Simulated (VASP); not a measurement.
## G0W0 gap of InP against strain

How does the quasiparticle gap of InP follow strain, and does the starting functional get the slope right? The cell is of the zinc-blende type, one of the forms listed for this formula. The start is a cell from a database of measured crystal structures.

Method: r2SCAN; plane waves and PAW (In_d_GW, P_GW), in the first sound run; inputs show where later runs differ, in VASP 6.6.1.

The database entry behind the starting cell differs from later determinations by our own check (0.1 to 0.3 % short, probably kX units), so it need not match the best structure at ambient conditions.

### Step 1. Set-up

Symmetry: F-43m, No. 216, cubic system. Conventional cell: a = 5.861 Å, b = 5.861 Å, c = 5.861 Å, α = 90.00°, β = 90.00°, γ = 90.00°. Nearest to In lie 4 P at 2.54 Å. Nearest to P lie 4 In at 2.54 Å. Farther neighbours are not listed.

Coordinates:

```cif
data_structure
_symmetry_space_group_name_H-M 'P 1'
_symmetry_Int_Tables_number 1
_cell_length_a 4.1444
_cell_length_b 4.1444
_cell_length_c 4.1444
_cell_angle_alpha 60.000
_cell_angle_beta 60.000
_cell_angle_gamma 60.000
_cell_volume 50.33
loop_
_atom_site_label
_atom_site_type_symbol
_atom_site_fract_x
_atom_site_fract_y
_atom_site_fract_z
_atom_site_occupancy
In1 In 0.00000 0.00000 0.00000 1
P2 P 0.75000 0.75000 0.75000 1
```

### Step 2. Ground state

The orbitals come from a self-consistent r2SCAN run with a tight EDIFF and a narrow smearing. KPOINTS_OPT adds the bands along a path, which shows whether the mesh holds the band edges.

The input, INCAR:

```
SYSTEM = InP
PREC = Accurate
ENCUT = 300
EDIFF = 1E-08
NELM = 100
ISMEAR = 0
SIGMA = 0.01
LREAL = .FALSE.
ALGO = Normal
METAGGA = R2SCAN
LASPH = .TRUE.
NBANDS = 15
LORBIT = 11
LWAVE = .TRUE.
LCHARG = .FALSE.
KPAR = 8
```

The input, POSCAR:

```
InP
1.0
    0.0000000000      2.9305000000      2.9305000000
    2.9305000000      0.0000000000      2.9305000000
    2.9305000000      2.9305000000      0.0000000000
In P
1 1
Direct
    0.0000000000      0.0000000000      0.0000000000
    0.7500000000      0.7500000000      0.7500000000
```

The input, KPOINTS:

```
Automatic mesh
0
Gamma
6 6 6
0 0 0
```

The input, KPOINTS_OPT:

```
Line mode
12
Line-mode
Reciprocal
  0.00000000   0.00000000   0.00000000 GAMMA
  0.50000000   0.00000000   0.50000000 X

  0.50000000   0.00000000   0.50000000 X
  0.50000000   0.25000000   0.75000000 W

  0.50000000   0.25000000   0.75000000 W
  0.37500000   0.37500000   0.75000000 K

  0.37500000   0.37500000   0.75000000 K
  0.00000000   0.00000000   0.00000000 GAMMA

  0.00000000   0.00000000   0.00000000 GAMMA
  0.50000000   0.50000000   0.50000000 L

  0.50000000   0.50000000   0.50000000 L
  0.62500000   0.25000000   0.62500000 U

  0.62500000   0.25000000   0.62500000 U
  0.50000000   0.25000000   0.75000000 W

  0.50000000   0.25000000   0.75000000 W
  0.50000000   0.50000000   0.50000000 L

  0.50000000   0.50000000   0.50000000 L
  0.37500000   0.37500000   0.75000000 K

  0.62500000   0.25000000   0.62500000 U
  0.50000000   0.00000000   0.50000000 X
```

The projector-augmented-wave data sets are In_d_GW and P_GW (PBE family, release 64).

Launch:

```sh
> mpirun -np 8 vasp_std
```

What it wrote:

```text
[banner, memory and clock lines left out]
running    8 mpi-ranks, on    1 nodes
 distrk:  each k-point on    1 cores,    8 groups
 distr:  one band on    1 cores,    1 groups

 POSCAR found type information on POSCAR InP
 POSCAR found :  2 types and       2 ions
|                                                                             |
|           W    W    AA    RRRRR   N    N  II  N    N   GGGG   !!!           |
|           W    W   A  A   R    R  NN   N  II  NN   N  G    G  !!!           |
|           W    W  A    A  R    R  N N  N  II  N N  N  G       !!!           |
|           W WW W  AAAAAA  RRRRR   N  N N  II  N  N N  G  GGG   !            |
|           WW  WW  A    A  R   R   N   NN  II  N   NN  G    G                |
|           W    W  A    A  R    R  N    N  II  N    N   GGGG   !!!           |
|                                                                             |
|     For optimal performance we recommend to set                             |
|       NCORE = 2 up to number-of-cores-per-socket                            |
|     NCORE specifies how many cores store one orbital (NPAR=cpu/NCORE).      |
|     This setting can greatly improve the performance of VASP for DFT.       |
|     The default, NCORE=1 might be grossly inefficient on modern             |
|     multi-core architectures or massively parallel machines. Do your        |
|     Unfortunately you need to use the default for GW and RPA                |
|     calculations (for HF NCORE is supported but not extensively tested      |
|     yet).                                                                   |
|                                                                             |

|                                                                             |
|               ----> ADVICE to this user running VASP <----                  |
|                                                                             |
|     You enforced a specific xc type in the INCAR file but a different       |
|     [... a line on the potential file left out ...]
|     I HOPE YOU KNOW WHAT YOU ARE DOING!                                     |
|                                                                             |

 LDA part: xc-table for (None), standard interpolation
 POSCAR, INCAR and KPOINTS ok, starting setup
 FFT: planning ... GRIDC
 FFT: planning ... GRID_SOFT
 FFT: planning ... GRID
 WAVECAR not read
 entering main loop
       N       E                     dE             d eps       ncg     rms          rms(c)
DAV:   1     0.721576417696E+02    0.72158E+02   -0.62545E+03   610   0.173E+03
DAV:   2    -0.274626997843E+02   -0.99620E+02   -0.90678E+02   760   0.433E+02
DAV:   3    -0.362350123203E+02   -0.87723E+01   -0.87335E+01   789   0.110E+02
DAV:   4    -0.365196677964E+02   -0.28466E+00   -0.28452E+00   699   0.195E+01
DAV:   5    -0.365471026760E+02   -0.27435E-01   -0.27434E-01   861   0.748E+00    0.637E+00
DAV:   6    -0.322617906897E+02    0.42853E+01   -0.22888E+00   641   0.852E+01    0.381E+00
DAV:   7    -0.322189338361E+02    0.42857E-01   -0.32138E-01   754   0.131E+01    0.194E+00
DAV:   8    -0.322271801397E+02   -0.82463E-02   -0.28824E-02   740   0.349E+00    0.670E-01
DAV:   9    -0.322285564295E+02   -0.13763E-02   -0.36708E-03   874   0.958E-01    0.730E-02
DAV:  10    -0.322285854871E+02   -0.29058E-04   -0.56531E-04   690   0.649E-01    0.268E-02
DAV:  11    -0.322285815025E+02    0.39846E-05   -0.74516E-05   722   0.243E-01    0.673E-03
DAV:  12    -0.322285831438E+02   -0.16413E-05   -0.39609E-06   800   0.259E-02    0.310E-03
DAV:  13    -0.322285825748E+02    0.56900E-06   -0.74112E-07   730   0.234E-02    0.557E-04
DAV:  14    -0.322285827177E+02   -0.14288E-06   -0.61387E-08   728   0.416E-03    0.165E-04
DAV:  15    -0.322285827737E+02   -0.56076E-07   -0.30699E-09   541   0.126E-03    0.114E-04
DAV:  16    -0.322285827612E+02    0.12538E-07   -0.97971E-10   513   0.925E-04    0.288E-05
DAV:  17    -0.322285827652E+02   -0.39947E-08   -0.43745E-10   534   0.517E-04
   1 F= -.32228583E+02 E0= -.32228583E+02  d E =-.262521E-16
 Start KPOINTS_OPT (optional k-point list driver)
k-point batch [1-16\120]
       N       E                     dE             ncg
DAV:   1     0.853113718151E+02   -0.48399E+04      597
DAV:   2    -0.165974268366E+04   -0.17451E+04      773
DAV:   3    -0.181457016129E+04   -0.15483E+03      760
DAV:   4    -0.182181167044E+04   -0.72415E+01      775
DAV:   5    -0.182207730310E+04   -0.26563E+00      763
DAV:   6    -0.182208422074E+04   -0.69176E-02      761
DAV:   7    -0.182208442992E+04   -0.20918E-03      771
DAV:   8    -0.182208443897E+04   -0.90436E-05      783
DAV:   9    -0.182208443932E+04   -0.34932E-06      763
DAV:  10    -0.182208443933E+04   -0.14846E-07      605
DAV:  11    -0.182208443933E+04   -0.94883E-09      513
[...]
k-point batch [113-120\120]
       N       E                     dE             ncg
DAV:   1     0.403275588904E+04   -0.39259E+04      298
DAV:   2     0.314538348103E+04   -0.88737E+03      374
DAV:   3     0.306114300554E+04   -0.84240E+02      424
DAV:   4     0.305854660559E+04   -0.25964E+01      405
DAV:   5     0.305846685088E+04   -0.79755E-01      385
DAV:   6     0.305846382742E+04   -0.30235E-02      406
DAV:   7     0.305846361638E+04   -0.21104E-03      386
DAV:   8     0.305846360833E+04   -0.80478E-05      384
DAV:   9     0.305846360790E+04   -0.43449E-06      386
DAV:  10     0.305846360789E+04   -0.10685E-07      301
DAV:  11     0.305846360789E+04    0.17599E-09      274
 writing wavefunctions
```

Elapsed: 22 s, on 8 MPI ranks of Intel Xeon Platinum 8488C (Sapphire Rapids), shared host; peak memory 1.2 GiB; 2.7 min of CPU time.

The logs omit lines about the potential files and the build; timing stands in the text.

OUTCAR, selected parts (step 2):

```text
ion  position               nearest neighbor table
   1  0.000  0.000  0.000-   2 2.54   2 2.54   2 2.54   2 2.54
   2  0.750  0.750  0.750-   1 2.54   1 2.54   1 2.54   1 2.54

  LATTYP: Found a face centered cubic cell.
 ALAT       =     5.8610000000

 Subroutine GETGRP returns: Found 24 space group operations
 (whereof 24 operations were pure point group operations)

The static configuration has the point symmetry T_d .

 Found     16 irreducible k-points:

   k-points           NKPTS =     16   k-points in BZ     NKDIM =     16   number of bands    NBANDS=     15

   dimension x,y,z NGX =    24 NGY =   24 NGZ =   24
   dimension x,y,z NGXF=    48 NGYF=   48 NGZF=   48

   ENCUT  =  300.0 eV  22.05 Ry    4.70 a.u.   5.85  5.85  5.85*2*pi/ulx,y,z

   NELECT =      18.0000    total number of electrons

 k-points in reciprocal lattice and weights: Automatic mesh
   0.00000000  0.00000000  0.00000000       0.005
   0.16666667  0.00000000  0.00000000       0.037
   0.33333333  0.00000000  0.00000000       0.037
   0.50000000  0.00000000  0.00000000       0.019
   0.16666667  0.16666667  0.00000000       0.028
   0.33333333  0.16666667  0.00000000       0.111
   0.50000000  0.16666667  0.00000000       0.111
  -0.33333333  0.16666667  0.00000000       0.111
  -0.16666667  0.16666667  0.00000000       0.056
[...]
-0.33333333  0.33333333  0.16666667       0.111
  -0.33333333  0.50000000  0.16666667       0.056

 average (electrostatic) potential at core
       1 -79.8584       2 -77.8582

 E-fermi :   3.7944

 k-point     1 :       0.0000    0.0000    0.0000
  band No.  band energies     occupation
    ...
      5     -10.7478      2.00000
      6      -8.2655      2.00000
      7       3.7408      2.00000
      8       3.7408      2.00000
      9       3.7408      2.00000
     10       4.8870      0.00000
     11       8.1664      0.00000
     12       8.1665      0.00000
     13       8.1665      0.00000
     14      12.8671      0.00000
    ...

 k-point     2 :       0.1667    0.0000    0.0000
  band No.  band energies     occupation
    ...
      5     -10.7469      2.00000
      6      -7.9349      2.00000
      7       1.5690      2.00000
      8       3.4275      2.00000
      9       3.4275      2.00000
     10       5.9195      0.00000
     11       8.6081      0.00000
     12       8.6223      0.00000
     13       8.6224      0.00000
     14      12.7885      0.00000
    ...

 k-point     3 :       0.3333    0.0000    0.0000
  band No.  band energies     occupation
    ...
      5     -10.7405      2.00000
      6      -7.0877      2.00000
      7      -0.9268      2.00000
      8       2.9362      2.00000
      9       2.9362      2.00000
     10       5.7534      0.00000
     11       8.9598      0.00000
     12       8.9598      0.00000
     13      10.4771      0.00000
     14      13.1483      0.00000
    ...

  Total        0.4172333      0.4172333      0.4172333      0.0000000      0.0000000      0.0000000
  in kB       13.2811102     13.2811102     13.2811102      0.0000000      0.0000000      0.0000000
  external PRESSURE =      13.2811102 kB  Pullay stress =       0.0000000 kB

  energy-cutoff  :      300.00
  volume of cell :       50.33
      direct lattice vectors                 reciprocal lattice vectors
     0.000000000  2.930500000  2.930500000    -0.170619348  0.170619348  0.170619348
     2.930500000  0.000000000  2.930500000     0.170619348 -0.170619348  0.170619348
     2.930500000  2.930500000  0.000000000     0.170619348  0.170619348 -0.170619348

 POSITION                                       TOTAL-FORCE (eV/Angst)
 -----------------------------------------------------------------------------------
      0.00000      0.00000      0.00000         0.000000     -0.000000     -0.000000
      4.39575      4.39575      4.39575        -0.000000      0.000000      0.000000
 -----------------------------------------------------------------------------------
    total drift:                               -0.000034     -0.000034     -0.000034

  FREE ENERGIE OF THE ION-ELECTRON SYSTEM (eV)
  ---------------------------------------------------
  free  energy   TOTEN  =       -32.2285827652 eV

  energy  without entropy=      -32.2285827652  energy(sigma->0) =      -32.22858277

 total charge
# of ion       s       p       d       f       tot
--------------------------------------------------
    1        0.892   0.729  10.058   0.022  11.700
    2        1.111   1.723   0.033   0.000   2.867
--------------------------------------------------
tot          2.003   2.452  10.090   0.022  14.567

[... 3 further parts left out ...]
```

The PAW data sets were made with PBE, which is usual practice but a small mismatch for other functionals.

Numbers from this step:

```
free energy (TOTEN)               : -32.23 eV
Fermi energy                      : 3.794 eV
pressure                          : 1.328 GPa
least gap on mesh and path        : 1.146 eV
least direct gap on mesh and path : 1.146 eV
```

The highest empty bands on the path are converged less tightly, to about 0.1 eV. Electronic bands along the path, in eV, zero at the valence-band top; v1 is the highest filled band, c1 the lowest empty one:

| point | v3 | v2 | v1 | c1 | c2 | c3 | c4 |
| --- | --- | --- | --- | --- | --- | --- | --- |
| Γ | 0.00 | 0.00 | 0.00 | 1.15 | 4.43 | 4.43 | 4.43 |
| 0.45 of the way | -3.02 | -1.30 | -1.30 | 2.92 | 3.48 | 6.50 | 6.50 |
| X | -5.88 | -2.41 | -2.41 | 2.01 | 2.53 | 9.88 | 10.28 |
| 0.45 of the way | -5.82 | -2.71 | -2.69 | 2.80 | 3.27 | 8.43 | 8.45 |
| W | -5.72 | -3.06 | -3.00 | 4.58 | 4.78 | 6.03 | 6.58 |
| 0.45 of the way | -5.72 | -3.30 | -2.51 | 3.55 | 4.78 | 6.74 | 7.27 |
| K | -5.73 | -3.42 | -2.01 | 2.63 | 4.74 | 7.99 | 8.02 |
| 0.45 of the way | -4.16 | -2.31 | -0.71 | 3.31 | 5.28 | 5.52 | 5.53 |
| Γ | 0.00 | 0.00 | 0.00 | 1.15 | 4.43 | 4.43 | 4.43 |
| 0.45 of the way | -3.14 | -0.51 | -0.51 | 2.19 | 5.09 | 5.09 | 5.48 |
| L | -5.88 | -1.01 | -1.01 | 1.85 | 5.15 | 5.15 | 7.55 |
| 0.45 of the way | -5.74 | -2.39 | -1.37 | 2.96 | 4.78 | 6.00 | 7.53 |
| U | -5.73 | -3.42 | -2.01 | 2.63 | 4.74 | 7.99 | 8.02 |
| 0.45 of the way | -5.72 | -3.33 | -2.39 | 3.30 | 4.77 | 6.97 | 7.46 |
| W | -5.72 | -3.06 | -3.00 | 4.58 | 4.78 | 6.03 | 6.58 |
| 0.55 of the way | -5.70 | -2.60 | -1.58 | 3.37 | 4.51 | 6.22 | 7.63 |
| L | -5.88 | -1.01 | -1.01 | 1.85 | 5.15 | 5.15 | 7.55 |
| 0.45 of the way | -5.74 | -2.39 | -1.37 | 2.96 | 4.78 | 6.00 | 7.53 |
| K | -5.73 | -3.42 | -2.01 | 2.63 | 4.74 | 7.99 | 8.02 |
| jump to U | -5.73 | -3.42 | -2.01 | 2.63 | 4.74 | 7.99 | 8.02 |
| 0.55 of the way | -5.85 | -2.78 | -2.33 | 2.26 | 3.05 | 9.08 | 9.39 |
| X | -5.88 | -2.41 | -2.41 | 2.01 | 2.53 | 9.88 | 10.28 |

Of the projections kept (In, P), the largest for each band there; the rest of the weight can lie on other orbitals:

| point | v3 | v2 | v1 | c1 | c2 | c3 | c4 |
| --- | --- | --- | --- | --- | --- | --- | --- |
| Γ | P 0.76 | P 0.76 | P 0.76 | In 0.53 | In 0.78 | In 0.78 | In 0.78 |
| X | In 0.74 | P 0.64 | P 0.63 | In 0.64 | In 0.68 | P 0.73 | In 0.55 |
| W | In 0.75 | P 0.63 | P 0.59 | P 0.67 | In 0.51 | In 0.67 | In 0.63 |
| K | In 0.73 | P 0.60 | P 0.64 | In 0.66 | P 0.53 | In 0.52 | P 0.57 |
| Γ | P 0.76 | P 0.76 | P 0.76 | In 0.53 | In 0.78 | In 0.78 | In 0.78 |
| L | In 0.64 | P 0.68 | P 0.68 | In 0.65 | In 0.68 | In 0.68 | P 0.67 |

The electronic bands as a text plot (rows in eV, shown from -5.9 to 4.4 only):

```
    4.2 |++                    ++++              + +          +
    3.8 |  +        +                               +
    3.4 |   +++     +  +   +++                       +
    2.9 |   +  ++  +    + +   +             +++ +     +   ++++ +
    2.5 |  + ++  +++     +     +           +   +              + +
    2.1 | +    ++++             +   +++++++            +++     ++
    1.6 |+                       + +
    1.2 |                         +
    0.8 |
    0.3 |
   -0.1 |*                     ******
   -0.5 |***                 ** **   **
   -0.9 | * *               *  *   *   *****           ***
   -1.4 |                 **    *           *        *** ***
   -1.8 |  * **          *    **    *      * **             **
   -2.2 |   *  ***      *    *       *      *  **   * *   *   ***
   -2.7 |         ***  *    *                    * * *     *   **
   -3.1 |           ****   *                 *   ****       * *
   -3.5 |    *          ***   *               ***            *
   -4.0 |                    *        *
   -4.4 |     *                        *
   -4.8 |      *            *
   -5.2 |       *         **
   -5.7 |        *********              *************************
         Γ       X    W  K        Γ      L     U  W     L   K|U X
```

The cell has a gap of 1.15 eV on mesh and path. Spin-orbit coupling is left out, which can shift or reorder these edges.

### Step 3. Empty bands

ALGO = Exact makes the empty bands from the converged ground state in one step. LOPTICS writes the k-derivatives of the orbitals (WAVEDER), which give the long-wavelength limit of the screening.

The input, INCAR:

```
SYSTEM = InP
PREC = Accurate
ENCUT = 300
ISMEAR = 0
SIGMA = 0.01
LREAL = .FALSE.
METAGGA = R2SCAN
LASPH = .TRUE.
NBANDS = 216
ALGO = Exact
NELM = 1
LWAVE = .TRUE.
LCHARG = .FALSE.
LOPTICS = .TRUE.
NEDOS = 1000
CSHIFT = 0.1
```

POSCAR is that of step 2.

KPOINTS is that of step 2.

Launch:

```sh
> mpirun -np 8 vasp_std
```

What it wrote:

```text
[banner, memory and clock lines left out]
running    8 mpi-ranks, on    1 nodes
 distrk:  each k-point on    8 cores,    1 groups
 distr:  one band on    1 cores,    8 groups

 POSCAR found type information on POSCAR InP
 POSCAR found :  2 types and       2 ions
 [... a notice as in an earlier step ...]

 [... a notice as in an earlier step ...]

 LDA part: xc-table for (None), standard interpolation
 found WAVECAR, reading the header
  number of bands has changed, file:    15 present:   216
  trying to continue reading WAVECAR, but it might fail
 POSCAR, INCAR and KPOINTS ok, starting setup
 FFT: planning ... GRIDC
 FFT: planning ... GRID_SOFT
 FFT: planning ... GRID
 reading WAVECAR
 random initialization beyond band           15
 the WAVECAR file was read successfully
 initial charge from wavefunction
 entering main loop
       N       E                     dE             d eps       ncg     rms          rms(c)
DIA:   1    -0.322285827647E+02   -0.32229E+02    0.00000E+00     0   0.000E+00
   1 F= -.32228583E+02 E0= -.32228583E+02  d E =-.610429-102
 writing wavefunctions
 optical routines
 imaginary and real dielectric function
 direction            1
 direction            2
 direction            3
```

Wall time 8.8 s (8 MPI ranks); peak memory 1.1 GiB; 65 s of CPU time.

Parts of OUTCAR (step 3):

```text
The static configuration has the point symmetry T_d .

 Found     16 irreducible k-points:

   k-points           NKPTS =     16   k-points in BZ     NKDIM =     16   number of bands    NBANDS=    216

   NELECT =      18.0000    total number of electrons

 E-fermi :   3.8911

 k-point     3 :       0.3333    0.0000    0.0000
  band No.  band energies     occupation
    ...
      5     -10.7405      2.00000
      6      -7.0877      2.00000
      7      -0.9268      2.00000
      8       2.9362      2.00000
      9       2.9362      2.00000
     10       5.7534      0.00000
     11       8.9598      0.00000
     12       8.9598      0.00000
     13      10.4771      0.00000
     14      13.1481      0.00000
    ...

  Total        0.4173385      0.4173385      0.4173385      0.0000000      0.0000000     -0.0000000
  in kB       13.2844599     13.2844599     13.2844599      0.0000000      0.0000000     -0.0000000
  external PRESSURE =      13.2844599 kB  Pullay stress =       0.0000000 kB

 POSITION                                       TOTAL-FORCE (eV/Angst)
 -----------------------------------------------------------------------------------
      0.00000      0.00000      0.00000        -0.000000     -0.000000     -0.000000
      4.39575      4.39575      4.39575         0.000000      0.000000      0.000000
 -----------------------------------------------------------------------------------
    total drift:                               -0.000034     -0.000034     -0.000034

  FREE ENERGIE OF THE ION-ELECTRON SYSTEM (eV)
  ---------------------------------------------------
  free  energy   TOTEN  =       -32.2285827647 eV

  energy  without entropy=      -32.2285827647  energy(sigma->0) =      -32.22858276

 plasma frequency squared (from intraband transitions) (eV^2)
  --------------------------------------------------------------------------------------
       0.000      -0.000       0.000
      -0.000       0.000      -0.000
       0.000      -0.000       0.000

[... 13 parts as in an earlier step ...]
```

The gap is read on the k-mesh alone, so it is an upper bound where the band edges lie off the mesh.

This step gave:

* gap on the k-mesh: 1.146 eV
* least direct gap on the k-mesh: 1.146 eV

WAVECAR now holds 216 bands for 18 electrons. Its independent-particle dielectric tensor has xx, yy, zz = 12.6, 12.6, 12.6 on this mesh, which isn't tested for convergence in mesh or bands and lacks local fields.

(Part 1 of 4 ends here.)

[Lines on the potential files, build, host, timing and source positions are cut from VASP's logs without a mark.]

[Logs are printed without paths, hosts, clocks, repeated set-up lines and the standing remarks that a program may print on its own settings, such as how far it seeks lower states.]

[Hosts, paths, dates, database ids (printed as entryN), source tags and the programs' standing remarks are cut or masked in the printed files.]

[Pressures printed for these runs are not shown converged in the cutoff: they can be off by several GPa and have the wrong sign.]

[In band tables of VASP the shares of atoms and orbitals are scaled to a sum of 1 inside the atoms' spheres.]
